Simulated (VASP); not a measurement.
# TiPd (P4/mmm) in VASP: single point with PBEsol

Aim: the single point of TiPd with PBEsol.

Program: VASP 6.6.1. These are calculated values, not measurements. Logs are shortened: lines on timing, memory, paths and dates and some standing lists are left out, and cuts for length are marked.

## Step 1: The cell of the first run

Symmetry: P4/mmm, No. 123, tetragonal system. The conventional cell has a = 2.815 Å, b = 2.815 Å, c = 3.866 Å, α = 90.00°, β = 90.00°, γ = 90.00°. Ti (site symmetry 4/mmm) has 8 Pd at 2.77 Å and 4 Ti at 2.81 Å within 3.7 Å. Within 3.7 Å of Pd (site symmetry 4/mmm) lie 8 Ti at 2.77 Å and 4 Pd at 2.81 Å.

## Step 2: Single point, PBEsol

INCAR reads:

```
ALGO = Normal
EDIFF = 1E-6
ENCUT = 520
GGA = PS
ISIF = 2
ISMEAR = -1
LASPH = T
LCHARG = F
LREAL = F
LWAVE = F
NBANDS = 18
NELM = 100
PREC = Accurate
SIGMA = 0.05
```

KPOINTS reads:

```
k-points
0
Gamma
  8 8 6
```

POSCAR reads:

```
TiPd
1.0
    2.8147090000      0.0000000000      0.0000000000
    0.0000000000      2.8147090000      0.0000000000
    0.0000000000      0.0000000000      3.8657640000
Ti Pd
1 1
Direct
    0.0000000000      0.0000000000      0.0000000000
    0.5000000000      0.5000000000      0.5000000000
```

Potentials or basis: VASP PAW PBE potentials, release 64 (Ti_sv, Pd).

Started as:

```sh
cat potpaw_PBE.64/Ti_sv/POTCAR potpaw_PBE.64/Pd/POTCAR > POTCAR
mpirun -np 1 vasp_std > vasp.out
```

OUTCAR:

```text
EDIFF = 1E-6
   ENCUT = 520
   GGA = PS
   ISIF = 2
   ISMEAR = -1
   LASPH = T
   LREAL = F
   NELM = 100
   PREC = Accurate

 ion  position               nearest neighbor table
   1  0.000  0.000  0.000-   2 2.77   2 2.77   2 2.77   2 2.77   2 2.77   2 2.77   2 2.77   2 2.77

   2  0.500  0.500  0.500-   1 2.77   1 2.77   1 2.77   1 2.77   1 2.77   1 2.77   1 2.77   1 2.77

  LATTYP: Found a simple tetragonal cell.
 ALAT       =     2.8147090000
 C/A-ratio  =     1.3734151559

  Lattice vectors:

 A1 = (   2.8147090000,   0.0000000000,   0.0000000000)
 A2 = (   0.0000000000,   2.8147090000,   0.0000000000)
 A3 = (   0.0000000000,   0.0000000000,   3.8657640000)

Analysis of symmetry for initial positions (statically):
=====================================================================
 Subroutine PRICEL returns:
 Original cell was already a primitive cell.

 Routine SETGRP: Setting up the symmetry group for a
 simple tetragonal supercell.

 Subroutine GETGRP returns: Found 16 space group operations
 (whereof 16 operations were pure point group operations)
 out of a pool of 16 trial point group operations.

The static configuration has the point symmetry D_4h.

Analysis of symmetry for dynamics (positions and initial velocities):
=====================================================================
 Subroutine PRICEL returns:
 Original cell was already a primitive cell.

 Routine SETGRP: Setting up the symmetry group for a
 simple tetragonal supercell.

 Subroutine GETGRP returns: Found 16 space group operations
 (whereof 16 operations were pure point group operations)
 out of a pool of 16 trial point group operations.

The dynamic configuration has the point symmetry D_4h.

 Subroutine INISYM returns: Found 16 space group operations
 (whereof 16 operations are pure point group operations),
 and found     1 'primitive' translations

----------------------------------------------------------------------------------------

                                     Primitive cell

  volume of cell :      30.6269

  direct lattice vectors                    reciprocal lattice vectors
     2.814709000  0.000000000  0.000000000     0.355276513  0.000000000  0.000000000
     0.000000000  2.814709000  0.000000000     0.000000000  0.355276513  0.000000000
     0.000000000  0.000000000  3.865764000     0.000000000  0.000000000  0.258681078

  length of vectors
     2.814709000  2.814709000  3.865764000     0.355276513  0.355276513  0.258681078

  position of ions in fractional coordinates (direct lattice)
     0.000000000  0.000000000  0.000000000
     0.500000000  0.500000000  0.500000000

  ion indices of the primitive-cell ions
   primitive index   ion index
                 1           1
                 2           2

----------------------------------------------------------------------------------------

 KPOINTS: k-points

Automatic generation of k-mesh.
 Grid dimensions read from file:
 generate k-points for:    8    8    6

 Generating k-lattice:

  Cartesian coordinates                     Fractional coordinates (reciprocal lattice)
     0.044409564  0.000000000  0.000000000     0.125000000  0.000000000  0.000000000
     0.000000000  0.044409564  0.000000000     0.000000000  0.125000000  0.000000000
     0.000000000  0.000000000  0.043113513     0.000000000  0.000000000  0.166666667

  Length of vectors
     0.044409564  0.044409564  0.043113513

  Shift w.r.t. Gamma in fractional coordinates (k-lattice)
     0.000000000  0.000000000  0.000000000

 Subroutine IBZKPT returns following result:
 ===========================================

 Found     60 irreducible k-points:

 Following reciprocal coordinates:
            Coordinates               Weight
  0.000000  0.000000  0.000000      1.000000
  0.125000  0.000000  0.000000      4.000000
  0.250000  0.000000  0.000000      4.000000
  0.375000  0.000000  0.000000      4.000000
  0.500000  0.000000  0.000000      2.000000
  0.125000  0.125000  0.000000      4.000000
[... 16 lines left out ...]
  0.375000  0.125000  0.166667     16.000000
  0.500000  0.125000  0.166667      8.000000
 [... further k-points ...]
   k-points           NKPTS =     60   k-points in BZ     NKDIM =     60   number of bands    NBANDS=     18
   number of dos      NEDOS =    301   number of ions     NIONS =      2
   total plane-waves  NPLWV =  17280
   dimension x,y,z NGX =    24 NGY =   24 NGZ =   30
   dimension x,y,z NGXF=    48 NGYF=   48 NGZF=   60
   ions per type =               1   1
   NGX,Y,Z   is equivalent  to a cutoff of  14.18, 14.18, 12.90 a.u.
   NGXF,Y,Z  is equivalent  to a cutoff of  28.35, 28.35, 25.80 a.u.
 SYSTEM =  unknown system
   PREC   = accura    normal or accurate (medium, high low for compatibility)
   ISTART =      0    job   : 0-new  1-cont  2-samecut
   ICHARG =      2    charge: 1-file 2-atom 10-const
   ISPIN  =      1    spin polarized calculation?
   LNONCOLLINEAR =      F non collinear calculations
   LSORBIT =      F    spin-orbit coupling
   LASPH  =      T    aspherical Exc in radial PAW
   ENCUT  =  520.0 eV  38.22 Ry    6.18 a.u.   5.23  5.23  7.19*2*pi/ulx,y,z
   NELM   =    100;   NELMIN=  2; NELMDL= -5     # of ELM steps
   EDIFF  = 0.1E-05   stopping-criterion for ELM
   LREAL  =      F    real-space projection
   EDIFFG = 0.1E-04   stopping-criterion for IOM
   NSW    =      0    number of steps for IOM
   IBRION =     -1    ionic relax: 0-MD 1-quasi-New 2-CG
   NFREE  =      0    steps in history (QN), initial steepest desc. (CG)
   ISIF   =      2    stress and relaxation
   ISYM   =      2    0-nonsym 1-usesym 2-fastsym
   POTIM  = 0.5000    time-step for ionic-motion
   TEBEG  =    0.0;   TEEND  =   0.0 temperature during run
   PSTRESS=    0.0 pullay stress
   NELECT =      22.0000    total number of electrons
   NUPDOWN=      -1.0000    fix difference up-down
   EMIN   =  10.00;   EMAX   =-10.00  energy-range for DOS
   EFERMI =   0.00;   METHOD = LEGACY
   ISMEAR =    -1;   SIGMA  =   0.05  broadening in eV -4-tet -1-fermi 0-gaus
   EFERMI_NEDOS =   21; number of points for ismear=-14 and -15
   IALGO  =     38    algorithm
   IMIX   =      4    mixing-type and parameters
     AMIX     =   0.40;   BMIX     =  1.00
     AMIX_MAG =   1.60;   BMIX_MAG =  1.00
  volume/ion in A,a.u.               =      15.31       103.34
  Fermi-wavevector in a.u.,A,eV,Ry     =   1.466161  2.770642 29.247459  2.149628
  Thomas-Fermi vector in A             =   2.581931
   LORBIT       =      0    0 simple, 1 ext, 2 COOP (PROOUT), +10 PAW based schemes
   GGA     = PS    functional components
   LHFCALC =     F    Hartree Fock is set to
   AEXX    =    0.0000 exact exchange contribution
   IVDW    =     0    specifies the selected vdW correction
   LEPSILON=     F    determine dielectric tensor
   LRPA    =     F    only Hartree local field effects (RPA)
 non-spin polarized calculation
  energy-cutoff  :      520.00
  volume of cell :       30.63
 maximum number of plane-waves:       844
 NGX is ok and might be reduce to    24
   NGX = 11   NGY = 11   NGZ = 15

 number of electron      21.9999999 magnetization

 Free energy of the ion-electron system (eV)
  ---------------------------------------------------
  ext. energy  EPLUGINS =         0.00000000
  ---------------------------------------------------
  free energy    TOTEN  =       -15.40787317 eV

  energy without entropy =      -15.38558521  energy(sigma->0) =      -15.39672919

 E-fermi :   9.9204     XC(G=0): -12.7148

 val. band max:        9.9153001222   @ k =   0.3750   0.1250   0.0000
 cond. band min:       9.9214147568   @ k =   0.5000   0.3750   0.1667
 fundamental gap:      0.0061146347
 Fermi energy:         9.9203573395

 k-point     1 :       0.0000    0.0000    0.0000
  band No.  band energies     occupation
      1     -46.9210      2.00000
      2     -23.3231      2.00000
      3     -22.9737      2.00000
      4     -22.9737      2.00000
      5       2.5654      2.00000
      6       4.5399      2.00000
[... 10 lines left out ...]
     17      20.9939      0.00000
     18      21.8307      0.00000

 k-point     2 :       0.1250    0.0000    0.0000
  band No.  band energies     occupation
      1     -46.9121      2.00000
      2     -23.3162      2.00000
      3     -23.0476      2.00000
      4     -22.9675      2.00000
      5       2.9267      2.00000
      6       4.7127      2.00000
[... 10 lines left out ...]
     17      20.1793      0.00000
     18      20.9601      0.00000

 k-point     3 :       0.2500    0.0000    0.0000
  band No.  band energies     occupation
      1     -46.8904      2.00000
      2     -23.2995      2.00000
      3     -23.2234      2.00000
      4     -22.9527      2.00000
      5       3.8772      2.00000
      6       5.0653      2.00000
[... 10 lines left out ...]
     17      17.4248      0.00000
     18      20.8812      0.00000

 k-point     4 :       0.3750    0.0000    0.0000
  band No.  band energies     occupation
      1     -46.8687      2.00000
      2     -23.3955      2.00000
      3     -23.2829      2.00000
      4     -22.9379      2.00000
      5       4.8836      2.00000
      6       5.5548      2.00000
[... 375 lines left out ...]
      4     -23.0239      2.00000
      5       4.3821      2.00000
      6       5.3661      2.00000
[... 10 lines left out ...]
     17      18.4462      0.00000
     18      22.6324      0.00000

 k-point    23 :       0.3750    0.1250    0.1667
  band No.  band energies     occupation
      1     -46.8601      2.00000
      2     -23.3838      2.00000
      3     -23.2782      2.00000
      4     -23.0074      2.00000
      5       5.0614      2.00000
      6       5.5385      2.00000
[... 10 lines left out ...]
     17      17.9445      0.00000
     18      22.1977      0.00000

 k-point    24 :       0.5000    0.1250    0.1667
  band No.  band energies     occupation
      1     -46.8511      2.00000
      2     -23.4532      2.00000
      3     -23.2705      2.00000
      4     -23.0006      2.00000
      5       5.2399      2.00000
      6       5.4898      2.00000
[... 10 lines left out ...]
     17      19.3567      0.00000
     18      20.2981      0.00000

 [... further k-points ...]

------------------------ aborting loop because EDIFF is reached ----------------------------------------

  FORCE on cell =-STRESS in cart. coord.  units (eV):
  Direction    XX          YY          ZZ          XY          YZ          ZX
  --------------------------------------------------------------------------------------
  -------------------------------------------------------------------------------------
  Total       -0.7086690     -0.7086690     -0.9087985      0.0000000     -0.0000000      0.0000000
  in kB      -37.0724840    -37.0724840    -47.5418252      0.0000000     -0.0000000      0.0000000
  external PRESSURE =     -40.5622644 kB  Pullay stress =       0.0000000 kB

 VOLUME and BASIS-vectors are now :
 -----------------------------------------------------------------------------
  energy-cutoff  :      520.00
  volume of cell :       30.63
      direct lattice vectors                 reciprocal lattice vectors
     2.814709000  0.000000000  0.000000000     0.355276513  0.000000000  0.000000000
     0.000000000  2.814709000  0.000000000     0.000000000  0.355276513  0.000000000
     0.000000000  0.000000000  3.865764000     0.000000000  0.000000000  0.258681078

 POSITION                                       TOTAL-FORCE (eV/Angst)
 -----------------------------------------------------------------------------------
      0.00000      0.00000      0.00000         0.000000      0.000000      0.000000
      1.40735      1.40735      1.93288         0.000000      0.000000      0.000000
 -----------------------------------------------------------------------------------
    total drift:                                0.000000      0.000000     -0.000000

  FREE ENERGIE OF THE ION-ELECTRON SYSTEM (eV)
  ---------------------------------------------------
  free  energy   TOTEN  =       -15.4078731718 eV

  energy  without entropy=      -15.3855852093  energy(sigma->0) =      -15.39672919
```

Wall time 49 s (1 thread of Intel Xeon 8259CL, shared host); peak memory 0.17 GiB.

What came out:

- Free energy: -15.4079 eV
- Pressure: -4.1 GPa
- Band gap on the k mesh: zero (band 11 reaches 12.20 eV, above the bottom of band 12 at 8.82 eV)

Caveat: the PAW data sets were made with another functional, which shifts forces and pressure a little.
